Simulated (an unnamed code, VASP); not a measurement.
# NaBi in two plane-wave programs, part 2 of 2

Aim: how closely do two programs agree when they are given the same cell, functional and k mesh? The cell is taken from a series of runs on this material, whose earlier steps may have relaxed, scaled, displaced or heated it; both programs get it as it stands.

VASP 6.6.1 and the unnamed code.

So far: The structure; VASP: relaxation of cell and atoms, PBEsol, spin-orbit coupling.

### Step 3. The unnamed code: relaxation of cell and atoms, PBEsol, spin-orbit coupling

Level of this step: the unnamed code beside VASP: Kohn-Sham DFT, plane waves, PBEsol, spin-orbit coupling (unnamed code).

The unnamed code runs on its fully relativistic PAW (standard-fr) files.

The same cell, functional, mesh and smearing now go to the unnamed code, which takes its cutoff from its data sets.

Input file input.yaml:

```yaml
crystal:
  lattice:
    - [3.3882628641, 0.0, 0.0]
    - [0.0, 3.3882628641, 0.0]
    - [0.0, 0.0, 4.843489352]
  atoms:
    - { symbol: Na, position: [0.5, 0.5, 0.5] }
    - { symbol: Bi, position: [0.0, 0.0, 0.0] }
kpoints:
  mp_grid: { grid: [14, 14, 10] }
hamiltonian:
  xc: pbesol
  pseudopotentials: { kind: paw_fr }
scf:
  occupations: { method: methfessel_paxton, width: 0.2 }
output:
  forces: true
  stress: true
  eigenvalues: true
  write_density: true
  write_potential: true
  elf: true
  volumetric_format: npy
magnetization:
  noncollinear: true
  spin_orbit: true
relax:
  adjacent_minimum: "off"
  f_tol: 0.001
  max_steps: 60
  cell: { stress_tol: 0.01 }
```

Run with:

```
$ dft run input.yaml --threads 4 --pin off --max-ram 14336MiB --backend cpu --events-out ev --progress --plain --runs-dir out
```

Numbers of over 12 decimals in the logs are rounded to 6 here.

Log:

```text
Engine: dft, aarch64-unknown-linux-gnu
Pseudopotentials: kind: paw_fr
Pseudopotential: Na, paw_fr, valence charge 9, recommended cutoff 420 eV (normal), Na.paw#standard-fr
Pseudopotential: Bi, paw_fr, valence charge 15, recommended cutoff 420 eV (normal), Bi.paw#standard-fr
Functional definition: PBEsol
  exchange = pbesol_x
  correlation = pbesol_c
non-collinear run that drives no moment, with spin-orbit: no starting moment large enough to seed its density (crystal.atoms[].spin), no starting occupations that ask for one, no magnetisation constraint and no magnetic field, so the semilocal B_xc is pinned to zero
Crystal: 2 atoms, lattice volume = 55.605 Å³
Basis set: ecut = 420 eV, 1069 PW (Γ), exchange–correlation on 48×48×72 points (8 copies of the dense FFT grid, shifted against one another)
Bands: 32, of which v1, the nominal top of the filled ones, is band 24 counted from 1 (23 counted from 0)
Symmetry: 16 space group operations + 16 with time reversal
Magnetic group: BNS 123.340 (UNI 1000), of the structure as read, at distance tolerance 3.8e-5 Å
k-points: 216 of 1960
Projection manifold: j_resolved (fully-relativistic pseudo-atomic orbitals)
Non-local potential: Na, projectors of the file, l = 0: 3, l = 1: 4, l = 2: 2
Non-local potential: Bi, projectors of the file, l = 0: 2, l = 1: 4, l = 2: 4, l = 3: 4
PAW form: soft (Blöchl's): semilocal exchange-correlation on the pseudo side does not see the compensation charge
PAW frozen core: Na, regenerated for the run's functional, and the local potential with it (the file was generated under x = pbe(κ = 0.804, μ = 0.219515), c = pbe(β = 0.066725))
PAW frozen core: Bi, regenerated for the run's functional, and the local potential with it (the file was generated under x = pbe(κ = 0.804, μ = 0.219515), c = pbe(β = 0.066725))
PAW one-centre angular grid: Na, 110 points (default); XC on 96 Gauss nodes
PAW one-centre angular grid: Bi, 590 points (default); XC on 64 Gauss nodes
Initial density: superposition of atomic densities (chi_scale 0.1, normalization cell, long waves kept (reshape's long-wave potential 0.00 eV rms))
Initial wavefunctions: pseudopotential atomic-orbital guess
Functional: x = pbesol(κ = 0.804, μ = 0.123457), c = pbesol(β = 0.046)
SCF iter   1: F=—  HF=-13760.007936 eV  |F-HF|=—  |Δ(HF+E_count)|=         —  Δρ=3.98e-2  dr2=1.20e0  dr2_m=0.00e0 (ungated)  ethr=3.10e-3  |M|=0.00e0 ∫|m|=0.00e0 μB  |m|>n=0.0e0 m-floor=0.0e0 τ_xc=0.0e0  β_m=0.30  ⟨swp⟩=9.2  Hψ=19813  notcnv=0
preconditioner: auto → Kerker (q_TF=auto, 2.372 Å⁻¹)  [metal: Δε(μ)=0.061 eV  Ē_g=8.939 eV  σ=0.200 eV  W_gap=0.25  n_scr=14 (ndim 8)  ℏωp=12.2 eV  f_vac=0.000  D(μ)=0.34/eV (n_scr^D=0)]
spin=Noncollinear: Kerker preconditioning applied to the charge; magnetization (m_x, m_y, m_z) channels mix plain (no charge-response kernel on spin).
SCF iter   2: F=—  HF=-13759.767115 eV  |F-HF|=—  |Δ(HF+E_count)|=   2.41e-1  S|Δr|=    0.00e0  Δρ=2.70e-2  dr2=7.07e-1  dr2_m=0.00e0 (ungated)  ethr=3.10e-3  |M|=0.00e0 ∫|m|=0.00e0 μB  |m|>n=0.0e0 m-floor=0.0e0 τ_xc=0.0e0  β_m=0.63  ⟨swp⟩=1.9  Hψ=4698  notcnv=0  defer=532
SCF iter   3: F=—  HF=-13759.493228 eV  |F-HF|=—  |Δ(HF+E_count)|=   2.74e-1  S|Δr|=    0.00e0  Δρ=5.48e-3  dr2=5.34e-2  dr2_m=0.00e0 (ungated)  ethr=2.94e-3  |M|=0.00e0 ∫|m|=0.00e0 μB  |m|>n=0.0e0 m-floor=0.0e0 τ_xc=0.0e0  β_m=0.77  ⟨swp⟩=2.7  Hψ=6208  notcnv=0  defer=536
SCF iter   4: F=—  HF=-13759.470487 eV  |F-HF|=—  |Δ(HF+E_count)|=   2.27e-2  S|Δr|=    0.00e0  Δρ=1.93e-3  dr2=5.26e-3  dr2_m=0.00e0 (ungated)  ethr=2.23e-4  |M|=0.00e0 ∫|m|=0.00e0 μB  |m|>n=0.0e0 m-floor=0.0e0 τ_xc=0.0e0  β_m=0.88  ⟨swp⟩=1.7  Hψ=4037  notcnv=0  defer=576
SCF iter   5: F=—  HF=-13759.468949 eV  |F-HF|=—  |Δ(HF+E_count)|=   1.54e-3  S|Δr|=    0.00e0  Δρ=7.07e-4  dr2=4.13e-4  dr2_m=0.00e0 (ungated)  ethr=2.19e-5  |M|=0.00e0 ∫|m|=0.00e0 μB  |m|>n=0.0e0 m-floor=0.0e0 τ_xc=0.0e0  β_m=0.94  ⟨swp⟩=2.0  Hψ=3718  notcnv=0  defer=580
SCF iter   6: F=—  HF=-13759.468930 eV  |F-HF|=—  |Δ(HF+E_count)|=   1.87e-5  S|Δr|=    0.00e0  Δρ=1.61e-4  dr2=1.54e-5  dr2_m=0.00e0 (ungated)  ethr=1.72e-6  |M|=0.00e0 ∫|m|=0.00e0 μB  |m|>n=0.0e0 m-floor=0.0e0 τ_xc=0.0e0  β_m=0.97  ⟨swp⟩=2.6  Hψ=5069  notcnv=0  defer=582
SCF iter   7: F=—  HF=-13759.468939 eV  |F-HF|=—  |Δ(HF+E_count)|=   8.28e-6  S|Δr|=    0.00e0  Δρ=5.62e-5  dr2=2.91e-6  dr2_m=0.00e0 (ungated)  ethr=6.41e-8  |M|=0.00e0 ∫|m|=0.00e0 μB  |m|>n=0.0e0 m-floor=0.0e0 τ_xc=0.0e0  β_m=0.99  ⟨swp⟩=2.0  Hψ=5651  notcnv=0  defer=600
SCF iter   8: F=—  HF=-13759.468938 eV  |F-HF|=—  |Δ(HF+E_count)|=   6.70e-8  S|Δr|=    0.00e0  Δρ=1.61e-5  dr2=2.50e-7  dr2_m=0.00e0 (ungated)  ethr=1.21e-8  |M|=0.00e0 ∫|m|=0.00e0 μB  |m|>n=0.0e0 m-floor=0.0e0 τ_xc=0.0e0  β_m=0.99  ⟨swp⟩=2.0  Hψ=5533  notcnv=0  defer=600
[...]
Crystal: 2 atoms, lattice volume = 56.203 Å³
Projection manifold: j_resolved (fully-relativistic pseudo-atomic orbitals)
iter 1 solved again at ethr=3.75e-10 eV; its pass at ethr=3.10e-3 eV (dr2=9.01e-8 eV) is discarded
[...]
Projection manifold: j_resolved (fully-relativistic pseudo-atomic orbitals)
Initial wavefunctions: pseudopotential atomic-orbital guess (no wavefunctions were taken with the density)
iter 1 solved again at ethr=9.03e-7 eV; its pass at ethr=3.10e-3 eV (dr2=2.17e-4 eV) is discarded
SCF iter   1: F=—  HF=-13759.472132 eV  |F-HF|=—  |Δ(HF+E_count)|=         —  Δρ=2.59e-4  dr2=8.23e-7  dr2_m=0.00e0 (ungated)  ethr=9.03e-7  |M|=0.00e0 ∫|m|=0.00e0 μB  |m|>n=0.0e0 m-floor=0.0e0 τ_xc=0.0e0  β_m=0.30  ⟨swp⟩=3.0  Hψ=27115  notcnv=0
spin=Noncollinear: Kerker preconditioning applied to the charge; magnetization (m_x, m_y, m_z) channels mix plain (no charge-response kernel on spin).
SCF iter   2: F=—  HF=-13759.472145 eV  |F-HF|=—  |Δ(HF+E_count)|=   1.25e-5  S|Δr|=    0.00e0  Δρ=1.82e-4  dr2=4.03e-7  dr2_m=0.00e0 (ungated)  ethr=3.43e-9  |M|=0.00e0 ∫|m|=0.00e0 μB  |m|>n=0.0e0 m-floor=0.0e0 τ_xc=0.0e0  β_m=0.65  ⟨swp⟩=2.4  Hψ=5951  notcnv=0
SCF iter   3: F=—  HF=-13759.472162 eV  |F-HF|=—  |Δ(HF+E_count)|=   1.74e-5  S|Δr|=    0.00e0  Δρ=4.52e-6  dr2=2.48e-9  dr2_m=0.00e0 (ungated)  ethr=1.68e-9  |M|=0.00e0 ∫|m|=0.00e0 μB  |m|>n=0.0e0 m-floor=0.0e0 τ_xc=0.0e0  β_m=0.61  ⟨swp⟩=2.0  Hψ=6066  notcnv=0
SCF iter   4: F=—  HF=-13759.472162 eV  |F-HF|=—  |Δ(HF+E_count)|=   1.06e-8  S|Δr|=    0.00e0  Δρ=1.29e-6  dr2=1.29e-9  dr2_m=0.00e0 (ungated)  ethr=1.03e-11  |M|=0.00e0 ∫|m|=0.00e0 μB  |m|>n=0.0e0 m-floor=0.0e0 τ_xc=0.0e0  β_m=0.81  ⟨swp⟩=2.6  Hψ=5814  notcnv=0
SCF iter   5: F=—  HF=-13759.472162 eV  |F-HF|=—  |Δ(HF+E_count)|=  4.11e-10  S|Δr|=    0.00e0  Δρ=4.01e-7  dr2=2.63e-10  dr2_m=0.00e0 (ungated)  ethr=5.37e-12  |M|=0.00e0 ∫|m|=0.00e0 μB  |m|>n=0.0e0 m-floor=0.0e0 τ_xc=0.0e0  β_m=0.90  ⟨swp⟩=2.9  Hψ=5820  notcnv=0
SCF iter   6: F=—  HF=-13759.472162 eV  |F-HF|=—  |Δ(HF+E_count)|=  5.46e-12  S|Δr|=    0.00e0  Δρ=1.28e-7  dr2=1.99e-11  dr2_m=0.00e0 (ungated)  ethr=1.09e-12  |M|=0.00e0 ∫|m|=0.00e0 μB  |m|>n=0.0e0 m-floor=0.0e0 τ_xc=0.0e0  β_m=0.95  ⟨swp⟩=2.0  Hψ=3927  notcnv=0
SCF iter   7: F=—  HF=-13759.472162 eV  |F-HF|=—  |Δ(HF+E_count)|=  1.82e-12  S|Δr|=    0.00e0  Δρ=5.29e-8  dr2=1.74e-12  dr2_m=0.00e0 (ungated)  ethr=8.29e-14 (applied; sched 1.00e-12)  |M|=0.00e0 ∫|m|=0.00e0 μB  |m|>n=0.0e0 m-floor=0.0e0 τ_xc=0.0e0  β_m=0.98  ⟨swp⟩=3.0  Hψ=6059  notcnv=0
SCF iter   8: F=-13759.472162 eV  HF=-13759.472162 eV  |F-HF|=3.64e-12  |Δ(HF+E_count)|=  3.64e-12  S|Δr|=    0.00e0  Δρ=1.51e-8  dr2=1.31e-13  dr2_m=0.00e0 (ungated)  ethr=1.00e-12  |M|=0.00e0 ∫|m|=0.00e0 μB  |m|>n=0.0e0 m-floor=0.0e0 τ_xc=0.0e0  ⟨swp⟩=5.2  Hψ=12472  notcnv=0
SCF 6 converged in 8 iterations: F = -13759.472162 eV  dr2 = 1.31e-13
relax step   6: F+E_penalty+E_count = -13759.47216231 eV  Δ(F+E_penalty+E_count) = -5.872e-5 eV  max|allowed force component| = 7.889e-31 eV/Å  Δτ_max = 0.0000 Å  P = -0.001 GPa  Ω = 56.203 Å³  stress off target by 1.78e-3 GPa  SCF on the basis re-selected at this cell (its energy is not comparable with the rows above)  (8 SCF iters)
basis re-selected at this cell: Δ(F+E_penalty+E_count) = -5.872e-5 eV, ΔP = -0.001 GPa vs the last step (what re-selecting the basis moved, of the pressure what is left beyond the Pulay correction that the steps carried, after the strain that the cell walked since its last selection, with what the two solves' SCF thresholds leave and, on support functions, any second-order correction that the steps lacked; it is no m [...]
SCF converged after 8 iterations
Stability not checked: this state was not tested for a lower state beside it, because cold or Methfessel-Paxton smearing, or corrected tetrahedra, fill the levels in a way that the test cannot read (fill_not_monotonic; see scf.lower_state_search)
Magnetization: |M| = 0.0000 μB,  M = (+0.0000, +0.0000, +0.0000) μB
Absolute magnetization: 0.0000 μB (∫|m|)
  site 0: m = (+0.0000, +0.0000, +0.0000) μB, |m| = 0.0000 μB  (R = 1.41 Å)
  site 1: m = (+0.0000, +0.0000, +0.0000) μB, |m| = 0.0000 μB  (R = 1.41 Å)
Free energy (F): -13759.472162 eV
Harris-Foulkes:  -13759.472162 eV  (|F-HF|=3.64e-12)
Internal energy: -13759.474450 eV  (E = F + TS)
E sigma→0 (E₀):  -13759.472734 eV
Entropy (-TS):   0.002287 eV (1.144 meV/atom)
Fermi energy:    7.660545 eV
--- Per-component energies (eV) ---
  E_band       = -316.954560
  E_kinetic    = 425.812263
  E_local      = -2777.793762  (includes V_loc(G=0)·N_el)
  E_nonlocal   = 677.753922
  E_hartree    = 939.608377
  E_xc         = -189.063998
  E_vxc        = -194.166815  (∫ρ·V_xc dr)
  E_paw        = -10804.971006  (= ΣΔE_a)
  E_vpaw       = -327.776496  (= ΣTr[D̂ρ^β])
  E_aug_tail   = -0.000433  (compensation charges beyond the density's cutoff)
  E_ewald      = -2030.976717
  E_core_change = 0.156904  (= ΣΔE_core)
  E_smearing   = 0.002287  (= −TS)
  E_closure    = 0.000000  (closes the sum)
  Σ components = -13759.472162   (vs F -13759.472162, Δ=0.00e0)
--- Forces (eV/Å), atoms counted from 1 ---
  atom   1  Na    -0.00000000     0.00000000     0.00000000
  atom   2  Bi     0.00000000     0.00000000     0.00000000
  max |Σ_I F_I| component: 1.58e-30 eV/Å
--- Stress (GPa, compression-positive) ---
       -0.001778       0.000000       0.000000
        0.000000      -0.001778       0.000000
        0.000000       0.000000      -0.000646
  P = ⅓ Tr σ = -0.0014 GPa (-0.014 kbar)
--- Band table (eV; the first three rows and the last of 216) ---
  k-point 0: bands = [... 20 lower, 5.5258, 5.5258, 8.2496, 8.2496, 9.6790, 9.6790, 11.2985, 11.2985, ... 4 higher]
  k-point 1: bands = [... 20 lower, 5.1611, 5.1611, 8.6760, 8.6760, 9.7972, 9.7972, 11.3205, 11.3205, ... 4 higher]
  k-point 2: bands = [... 20 lower, 4.4886, 4.4886, 9.2272, 9.2272, 10.4530, 10.4530, 11.3799, 11.3799, ... 4 higher]
  k-point 215: bands = [... 20 lower, 4.4179, 4.4179, 5.9426, 5.9426, 7.5640, 7.5640, 10.7227, 10.7227, ... 4 higher]
--- Relaxed structure (5 steps of the walk, 5 accepted, 1 SCFs on fresh bases) ---
  F+E_penalty+E_count = -13759.47216231 eV   max|allowed force component| = 7.889e-31 eV/Å   (the final SCF, on the basis selected at the relaxed cell)
  cell:  # Å, volume = 56.2034 Å³
    - [3.424919, 0, 0.0]
    - [0, 3.424919, 0.0]
    - [0.0, 0.0, 4.791393]
  atoms:
    - { symbol: Na, position: [0.5, 0.5, 0.500000] }
    - { symbol: Bi, position: [0, 0, 0.0] }
```

The job ended after 76 s (4 threads of Arm Neoverse V2, shared host; peak memory 0.88 GiB).

### Step 4. Comparison

Known differences besides the potentials themselves: spin-orbit coupling enters by fully relativistic files in the unnamed code and inside the spheres in VASP; the data sets hold 24 valence electrons in the unnamed code (on its fully relativistic PAW (standard-fr) files) and 22 in VASP; the cutoff is 420 eV in the unnamed code and 500 eV in VASP; the unnamed code makes its cores anew for this functional, VASP keeps those of its PBE data sets; the unnamed code adds a Pulay correction to the stress that steers its cell, VASP none. Total energies have different zeros and are not compared.

Compared:

```
                                         quantity  unnamed  VASP  difference
                                      volume (Å³)   56.20  56.15     +0.10 %
edge a after relaxation, in the typed setting (Å)   3.425  3.417     +0.23 %
edge c after relaxation, in the typed setting (Å)   4.791  4.809     -0.37 %
```

### Step 5. Summary of results

```yaml
difference_in_edge_c_after_relaxation_in_the_typed_setting_relaxation_of_cell_and_atoms_pbesol_spin_orbit_coupling: -0.37 %
```

What this shows: The difference in edge c after relaxation, in the typed setting is -0.37 % (relaxation of cell and atoms, PBEsol, spin-orbit coupling), within the 1.2 % picked in this series as the mark of a large difference, as far as the stopping tolerances let one tell. The data sets hold unlike numbers of valence electrons (24 in the unnamed code and 22 in VASP), so part of the differences may come from the potentials. Such differences can come from data sets, numerical settings and the points named under the comparisons, not from the functional's error against experiment.

[Lines on the potential files, build, host, timing and source positions are cut from VASP's logs without a mark.]

[Logs are printed without paths, hosts, clocks, repeated set-up lines and the standing remarks that a program may print on its own settings, such as how far it seeks lower states.]

[Hosts, paths, dates, database ids (printed as entryN), source tags and the programs' standing remarks are cut or masked in the printed files.]

[VASP runs that did not converge can be left out without a line of their own.]
